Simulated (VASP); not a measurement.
# ZrNbB4 (P6/mmm) in VASP: a series of runs, part 2 of 2

VASP 6.6.1. The steps go on from the part before.

## Step 3: Single point, BLYP+D3(BJ)

This run uses another cell than the first one, of 9.44 Å³/atom, 1.013 times its volume.

Contents of INCAR:

```
AGGAC = 1.0 ; AGGAX = 1.0
ALDAC = 0.0 ; ALDAX = 1.0
ALGO = Normal ; EDIFF = 1E-6
ENCUT = 520 ; GGA = B5
ISIF = 2 ; ISMEAR = 1
IVDW = 12 ; LASPH = T
LCHARG = T ; LELF = T
LREAL = F ; LVHAR = T
LWAVE = F ; NBANDS = 28
NELM = 80 ; PREC = Accurate
SIGMA = 0.15 ; VDW_A1 = 0.4298
VDW_A2 = 4.2359 ; VDW_S6 = 1.0
VDW_S8 = 2.6996
```

Contents of KPOINTS:

```
k-points
0
Gamma
  8 8 3
```

Contents of POSCAR:

```
ZrNbB4
1.0
    3.0933896847      0.0000000000      0.0000000000
   -1.5466948423      2.6789540507      0.0000000000
    0.0000000000      0.0000000000      6.8338977834
Zr Nb B
1 1 4
Direct
    0.0000000000      0.0000000000      0.5000000000
    0.0000000000      0.0000000000      0.0000000000
    0.3333333333      0.6666666667      0.7578271648
    0.3333333333      0.6666666667      0.2421728352
    0.6666666667      0.3333333333      0.7578271648
    0.6666666667      0.3333333333      0.2421728352
```

Potentials or basis: VASP PAW PBE potentials, release 64 (Zr_sv, Nb_sv, B).

Launch:

```sh
> cat potpaw_PBE.64/Zr_sv/POTCAR potpaw_PBE.64/Nb_sv/POTCAR potpaw_PBE.64/B/POTCAR > POTCAR
> mpirun -np 1 vasp_std > vasp.out
```

OUTCAR:

```text
EDIFF = 1E-6
   ENCUT = 520
   GGA = B5
   ISIF = 2
   ISMEAR = 1
   IVDW = 12
   LASPH = T
   LREAL = F
   NELM = 80
   PREC = Accurate
 IVDW          = 12

 ion  position               nearest neighbor table
   1  0.000  0.000  0.500-   3 2.51   4 2.51   5 2.51   6 2.51   3 2.51   4 2.51   5 2.51   6 2.51
                             5 2.51   6 2.51   3 2.51   4 2.51   2 3.42   2 3.42
   2  0.000  0.000  0.000-   3 2.43   4 2.43   5 2.43   6 2.43   3 2.43   4 2.43   5 2.43   6 2.43
                             5 2.43   6 2.43   3 2.43   4 2.43   1 3.42   1 3.42
   3  0.333  0.667  0.758-   5 1.79   5 1.79   5 1.79   2 2.43   2 2.43   2 2.43   1 2.51   1 2.51
                             1 2.51
   4  0.333  0.667  0.242-   6 1.79   6 1.79   6 1.79   2 2.43   2 2.43   2 2.43   1 2.51   1 2.51
                             1 2.51
   5  0.667  0.333  0.758-   3 1.79   3 1.79   3 1.79   2 2.43   2 2.43   2 2.43   1 2.51   1 2.51
                             1 2.51
   6  0.667  0.333  0.242-   4 1.79   4 1.79   4 1.79   2 2.43   2 2.43   2 2.43   1 2.51   1 2.51
                             1 2.51

  LATTYP: Found a hexagonal cell.
 ALAT       =     3.0933896847
 C/A-ratio  =     2.2091939523

  Lattice vectors:

 A1 = (   3.0933896847,   0.0000000000,   0.0000000000)
 A2 = (  -1.5466948423,   2.6789540507,   0.0000000000)
 A3 = (   0.0000000000,   0.0000000000,   6.8338977834)

Analysis of symmetry for initial positions (statically):
=====================================================================
 Subroutine PRICEL returns:
 Original cell was already a primitive cell.

 Routine SETGRP: Setting up the symmetry group for a
 hexagonal supercell.

 Subroutine GETGRP returns: Found 24 space group operations
 (whereof 24 operations were pure point group operations)
 out of a pool of 24 trial point group operations.

The static configuration has the point symmetry D_6h.

Analysis of symmetry for dynamics (positions and initial velocities):
[... 137 lines left out ...]
  Thomas-Fermi vector in A             =   2.541442
   LORBIT       =      0    0 simple, 1 ext, 2 COOP (PROOUT), +10 PAW based schemes
   GGA     = B5    functional components
   LHFCALC =     F    Hartree Fock is set to
   AEXX    =    0.0000 exact exchange contribution
   IVDW    =    12    specifies the selected vdW correction
   LEPSILON=     F    determine dielectric tensor
   LRPA    =     F    only Hartree local field effects (RPA)
 non-spin polarized calculation
 Methfessel and Paxton  Order N= 1 SIGMA  =   0.15
  energy-cutoff  :      520.00
  volume of cell :       56.63
 maximum number of plane-waves:      1536
 NGX is ok and might be reduce to    24
   NGX = 11   NGY = 11   NGZ = 25

 number of electron      37.0000001 magnetization

 Free energy of the ion-electron system (eV)
  ---------------------------------------------------
  ext. energy  EPLUGINS =         0.00000000
  ---------------------------------------------------
  free energy    TOTEN  =       -44.65832184 eV

  energy without entropy =      -44.65746857  energy(sigma->0) =      -44.65803742

 E-fermi :  12.5125     XC(G=0): -12.2432

 val. band max:       12.3908803739   @ k =   0.1250  -0.0000   0.3333
 cond. band min:      12.5265588890   @ k =   0.2500   0.2500   0.3333
 fundamental gap:      0.1356785151
 Fermi energy:        12.5125082129

 k-point     1 :       0.0000    0.0000    0.0000
  band No.  band energies     occupation
      1     -43.1653      2.00000
      2     -36.4105      2.00000
      3     -19.5907      2.00000
      4     -19.0021      2.00000
      5     -19.0021      2.00000
      6     -14.9436      2.00000
[... 609 lines left out ...]
     27      18.9497      0.00000
     28      20.2400      0.00000

------------------------ aborting loop because EDIFF is reached ----------------------------------------

 Edisp (eV)   -5.89124

 E8    (eV) :    -4.3166

  FORCE on cell =-STRESS in cart. coord.  units (eV):
  Direction    XX          YY          ZZ          XY          YZ          ZX
  --------------------------------------------------------------------------------------
  -------------------------------------------------------------------------------------
  Total       0.09229     0.09229     0.10932     0.00000     0.00000    -0.00000
  in kB       2.61102     2.61102     3.09262     0.00000     0.00000    -0.00000
  external pressure =        2.77 kB  Pullay stress =        0.00 kB

 VOLUME and BASIS-vectors are now :
 -----------------------------------------------------------------------------
  energy-cutoff  :      520.00
  volume of cell :       56.63
      direct lattice vectors                 reciprocal lattice vectors
     3.093389685  0.000000000  0.000000000     0.323269973  0.186640006  0.000000000
    -1.546694842  2.678954051  0.000000000     0.000000000  0.373280012  0.000000000
     0.000000000  0.000000000  6.833897783     0.000000000  0.000000000  0.146329376

 POSITION                                       TOTAL-FORCE (eV/Angst)
 -----------------------------------------------------------------------------------
      0.00000      0.00000      3.41695         0.000000      0.000000      0.000000
      0.00000      0.00000      0.00000         0.000000      0.000000      0.000000
     -0.00000      1.78597      5.17891        -0.000000     -0.000000      0.005097
     -0.00000      1.78597      1.65498        -0.000000      0.000000     -0.005097
      1.54669      0.89298      5.17891         0.000000     -0.000000      0.005097
      1.54669      0.89298      1.65498         0.000000      0.000000     -0.005097
 -----------------------------------------------------------------------------------
    total drift:                               -0.000000      0.000000      0.000000

  FREE ENERGIE OF THE ION-ELECTRON SYSTEM (eV)
  ---------------------------------------------------
  free  energy   TOTEN  =       -50.5495619304 eV

  energy  without entropy=      -50.5487086593  energy(sigma->0) =      -50.54927751
```

stdout:

```text
POSCAR found type information on POSCAR ZrNbB
 POSCAR found :  3 types and       6 ions
 scaLAPACK will be used
 -----------------------------------------------------------------------------
|                                                                             |
|                                                                             |
|     You enforced a specific xc type in the INCAR file but a different       |
|     I HOPE YOU KNOW WHAT YOU ARE DOING!                                     |
|                                                                             |
 -----------------------------------------------------------------------------

 LDA part: xc-table for (Slater(with rela. corr.)+VWN5), standard interpolation
 POSCAR, INCAR and KPOINTS ok, starting setup
 FFT: planning ... GRIDC
 FFT: planning ... GRID_SOFT
 FFT: planning ... GRID
 WAVECAR not read
 entering main loop
```

Run time: 24 s. Hardware: 1 thread of Intel Xeon 6975P-C (Granite Rapids), shared host; peak memory 0.21 GiB.

What came out:

| Quantity | Value |
| --- | --- |
| Free energy | -50.5496 eV |
| Pressure | 0.3 GPa |
| Largest force | 0.005 eV/Å |
| Dispersion energy per atom | -0.982 eV |

Forces on the atoms (eV/Å):
```
Zr   0.000  0.000  0.000
Nb   0.000  0.000  0.000
B    0.000  0.000  0.005
B    0.000  0.000 -0.005
B    0.000  0.000  0.005
B    0.000  0.000 -0.005
```

Caveat: the PAW data sets were made with another functional, which shifts forces and pressure a little; pairwise dispersion overbinds metals, which lowers pressure and volume.

## Step 4: Single point, PBEsol

This run uses another cell than the first one, of 9.55 Å³/atom, 1.025 times its volume.

Contents of INCAR:

```
PREC     = Accurate       # precision mode
ENCUT    = 520            # plane-wave cutoff, eV
EDIFF    = 1E-6           # SCF threshold, eV
ISMEAR   = 1              # smearing method
SIGMA    = 0.15           # smearing width, eV
LREAL    = F              # projectors in reciprocal space
LASPH    = T              # aspherical terms in the spheres
NELM     = 60             # most SCF steps
ALGO     = Normal         # electronic algorithm
ISIF     = 2              # what is computed and relaxed
LWAVE    = F              # write WAVECAR
LCHARG   = T              # write CHGCAR
GGA      = PS             # functional
LELF     = T              # ELF
LVHAR    = T            
NBANDS   = 28             # bands
```

Contents of KPOINTS:

```
Automatic mesh
0
Gamma
  8 8 3
```

Contents of POSCAR:

```
ZrNbB4
1.0
    3.1263740220      0.0000000000      0.0000000000
   -1.5631870110      2.7075193248      0.0000000000
    0.0000000000      0.0000000000      6.7690179058
Zr Nb B
1 1 4
Direct
    0.0000000000      0.0000000000      0.5000000000
    0.0000000000      0.0000000000      0.0000000000
    0.3333333333      0.6666666667      0.7581073107
    0.3333333333      0.6666666667      0.2418926893
    0.6666666667      0.3333333333      0.7581073107
    0.6666666667      0.3333333333      0.2418926893
```

Launch:

```sh
> cat potpaw_PBE.64/Zr_sv/POTCAR potpaw_PBE.64/Nb_sv/POTCAR potpaw_PBE.64/B/POTCAR > POTCAR
> mpirun -np 1 vasp_std > vasp.out
```

Run time: 14 s. Hardware: 1 thread of Intel Xeon 6975P-C (Granite Rapids), shared host; peak memory 0.18 GiB.

It converged, with:

| Property | Result |
| --- | --- |
| Free energy | -53.8584 eV |
| Pressure | 0.1 GPa |
| Largest force | 0.017 eV/Å |

Forces on the atoms (eV/Å):
```
Zr   0.000  0.000  0.000
Nb   0.000  0.000  0.000
B    0.000  0.000  0.017
B    0.000  0.000 -0.017
B    0.000  0.000  0.017
B    0.000  0.000 -0.017
```

Stress tensor (GPa, compression positive):
```
0.16 0.00 0.00
0.00 0.16 0.00
0.00 0.00 0.04
```

Levels at points of the mesh, in eV from the Fermi level:
| k point | band 15 | band 16 | band 17 | band 18 | band 19 | band 20 | band 21 | band 22 |
| --- | --- | --- | --- | --- | --- | --- | --- | --- |
| (0.00, 0.00, 0.00) | -2.79 | -1.65 | -1.65 | -1.18 | -1.18 | -0.27 | -0.27 | 1.28 |
| (0.50, 0.00, 0.00) | -4.69 | -3.84 | -3.69 | -2.83 | 1.19 | 1.92 | 2.64 | 2.69 |

Caveat: the PAW data sets were made with another functional, which shifts forces and pressure a little.

## Step 5: Relaxation of cell and atoms, PBEsol

This run uses another cell than the first one, of 9.79 Å³/atom, 1.050 times its volume.

Contents of INCAR:

```
PREC     = Accurate       # precision mode
ENCUT    = 600            # plane-wave cutoff, eV
EDIFF    = 1E-7           # SCF threshold, eV
ISMEAR   = 1              # smearing method
SIGMA    = 0.15           # smearing width, eV
LREAL    = F              # projectors in reciprocal space
LASPH    = T              # aspherical terms in the spheres
NELM     = 60             # most SCF steps
ALGO     = Normal         # electronic algorithm
ISIF     = 3              # what is computed and relaxed
LWAVE    = F              # write WAVECAR
LCHARG   = F              # write CHGCAR
GGA      = PS             # functional
IBRION   = 2              # ionic algorithm
NSW      = 80             # ionic steps
EDIFFG   = -0.03          # ionic threshold
```

KPOINTS is that of step 4.

Contents of POSCAR:

```
ZrNbB4
1.0
    3.1384436400      0.0000000000      0.0000000000
   -1.5692218200      2.7179719200      0.0000000000
    0.0000000000      0.0000000000      6.8857281300
Zr Nb B
1 1 4
Direct
    0.0000000000      0.0000000000      0.5000000000
    0.0000000000      0.0000000000      0.0000000000
    0.3333333333      0.6666666667      0.7573863300
    0.3333333333      0.6666666667      0.2426136700
    0.6666666667      0.3333333333      0.7573863300
    0.6666666667      0.3333333333      0.2426136700
```

Launch:

```sh
> cat potpaw_PBE.64/Zr_sv/POTCAR potpaw_PBE.64/Nb_sv/POTCAR potpaw_PBE.64/B/POTCAR > POTCAR
> mpirun -np 1 vasp_std > vasp.out
```

Run time: 65 s. Hardware: 1 thread of Intel Xeon 6975P-C (Granite Rapids), shared host; peak memory 0.22 GiB.

Results (log left out):

* Free energy: -53.8630 eV
* Relaxed volume: 9.55 Å³/atom
* Relaxed cell: a = 3.127 Å, b = 3.127 Å, c = 6.768 Å, α = 90.00°, β = 90.00°, γ = 120.00°
* Space group after relaxing (to 0.05 Å): P6/mmm (No. 191)
* Energy gained by relaxing: 6.0 meV/atom
* Ionic steps: 4
* Pressure after relaxing: 0.0 GPa
* Largest force after relaxing: 0.021 eV/Å

Forces on the atoms (eV/Å):
```
Zr   0.000  0.000  0.000
Nb   0.000  0.000  0.000
B    0.000  0.000  0.021
B    0.000  0.000 -0.021
B    0.000  0.000  0.021
B    0.000  0.000 -0.021
```

The path:
| step | energy change (eV) | largest force (eV/Å) | pressure (GPa) | volume (Å³) |
| --- | --- | --- | --- | --- |
| 1 | 0.0000 | 0.0889 | -6.21 | 58.74 |
| 2 | 0.0128 | 0.0104 | 9.13 | 55.57 |
| 3 | -0.0327 | 0.0557 | 0.44 | 57.25 |
| 4 | -0.0360 | 0.0212 | 0.00 | 57.32 |

Final structure:
```
CELL_PARAMETERS angstrom
3.12724 0.00000 0.00000
-1.56362 2.70827 0.00000
0.00000 0.00000 6.76777
ATOMIC_POSITIONS crystal
Zr 0.00000 0.00000 0.50000
Nb 0.00000 0.00000 0.00000
B 0.33333 0.66667 0.75804
B 0.33333 0.66667 0.24196
B 0.66667 0.33333 0.75804
B 0.66667 0.33333 0.24196
```

Levels at points of the mesh, in eV from the Fermi level:
```tsv
k point	band 16	band 17	band 18	band 19	band 20	band 21
(0.00, 0.00, 0.00)	-1.65	-1.65	-1.18	-1.18	-0.27	-0.27
(0.50, 0.00, 0.00)	-3.84	-3.69	-2.83	1.19	1.92	2.63
```

Caveat: the PAW data sets were made with another functional, which shifts forces and pressure a little.

## Step 6: Overview

```csv
task,level,cell,cutoff (eV),gap on the mesh (eV),pressure (GPa),largest force (eV/Å)
single point,PBEsol+D3(BJ),"a = 3.103, b = 3.103, c = 6.707 Å, angles 90.0, 90.0, 120.0°, 6 atoms",520,none,0.1,0.02
single point,BLYP+D3(BJ),"a = 3.093, b = 3.093, c = 6.834 Å, angles 90.0, 90.0, 120.0°, 6 atoms",520,none,0.3,0.01
single point,PBEsol,"a = 3.126, b = 3.126, c = 6.769 Å, angles 90.0, 90.0, 120.0°, 6 atoms",520,none,0.1,0.02
relaxation of cell and atoms,PBEsol,"relaxed from a = 3.138, b = 3.138, c = 6.886 Å, angles 90.0, 90.0, 120.0°, 6 atoms",600,none,0.0,0.02
```

Alike in all rows: potentials or basis VASP PAW PBE potentials, release 64 (Zr_sv, Nb_sv, B); no spin polarisation; k mesh 8 × 8 × 3; smearing methfessel-paxton 0.15 eV.

Caveats: the PAW data sets were made with another functional, which shifts forces and pressure a little; pairwise dispersion overbinds metals, which lowers pressure and volume (some runs).

Absolute energies hang on the potentials; compare differences alone.
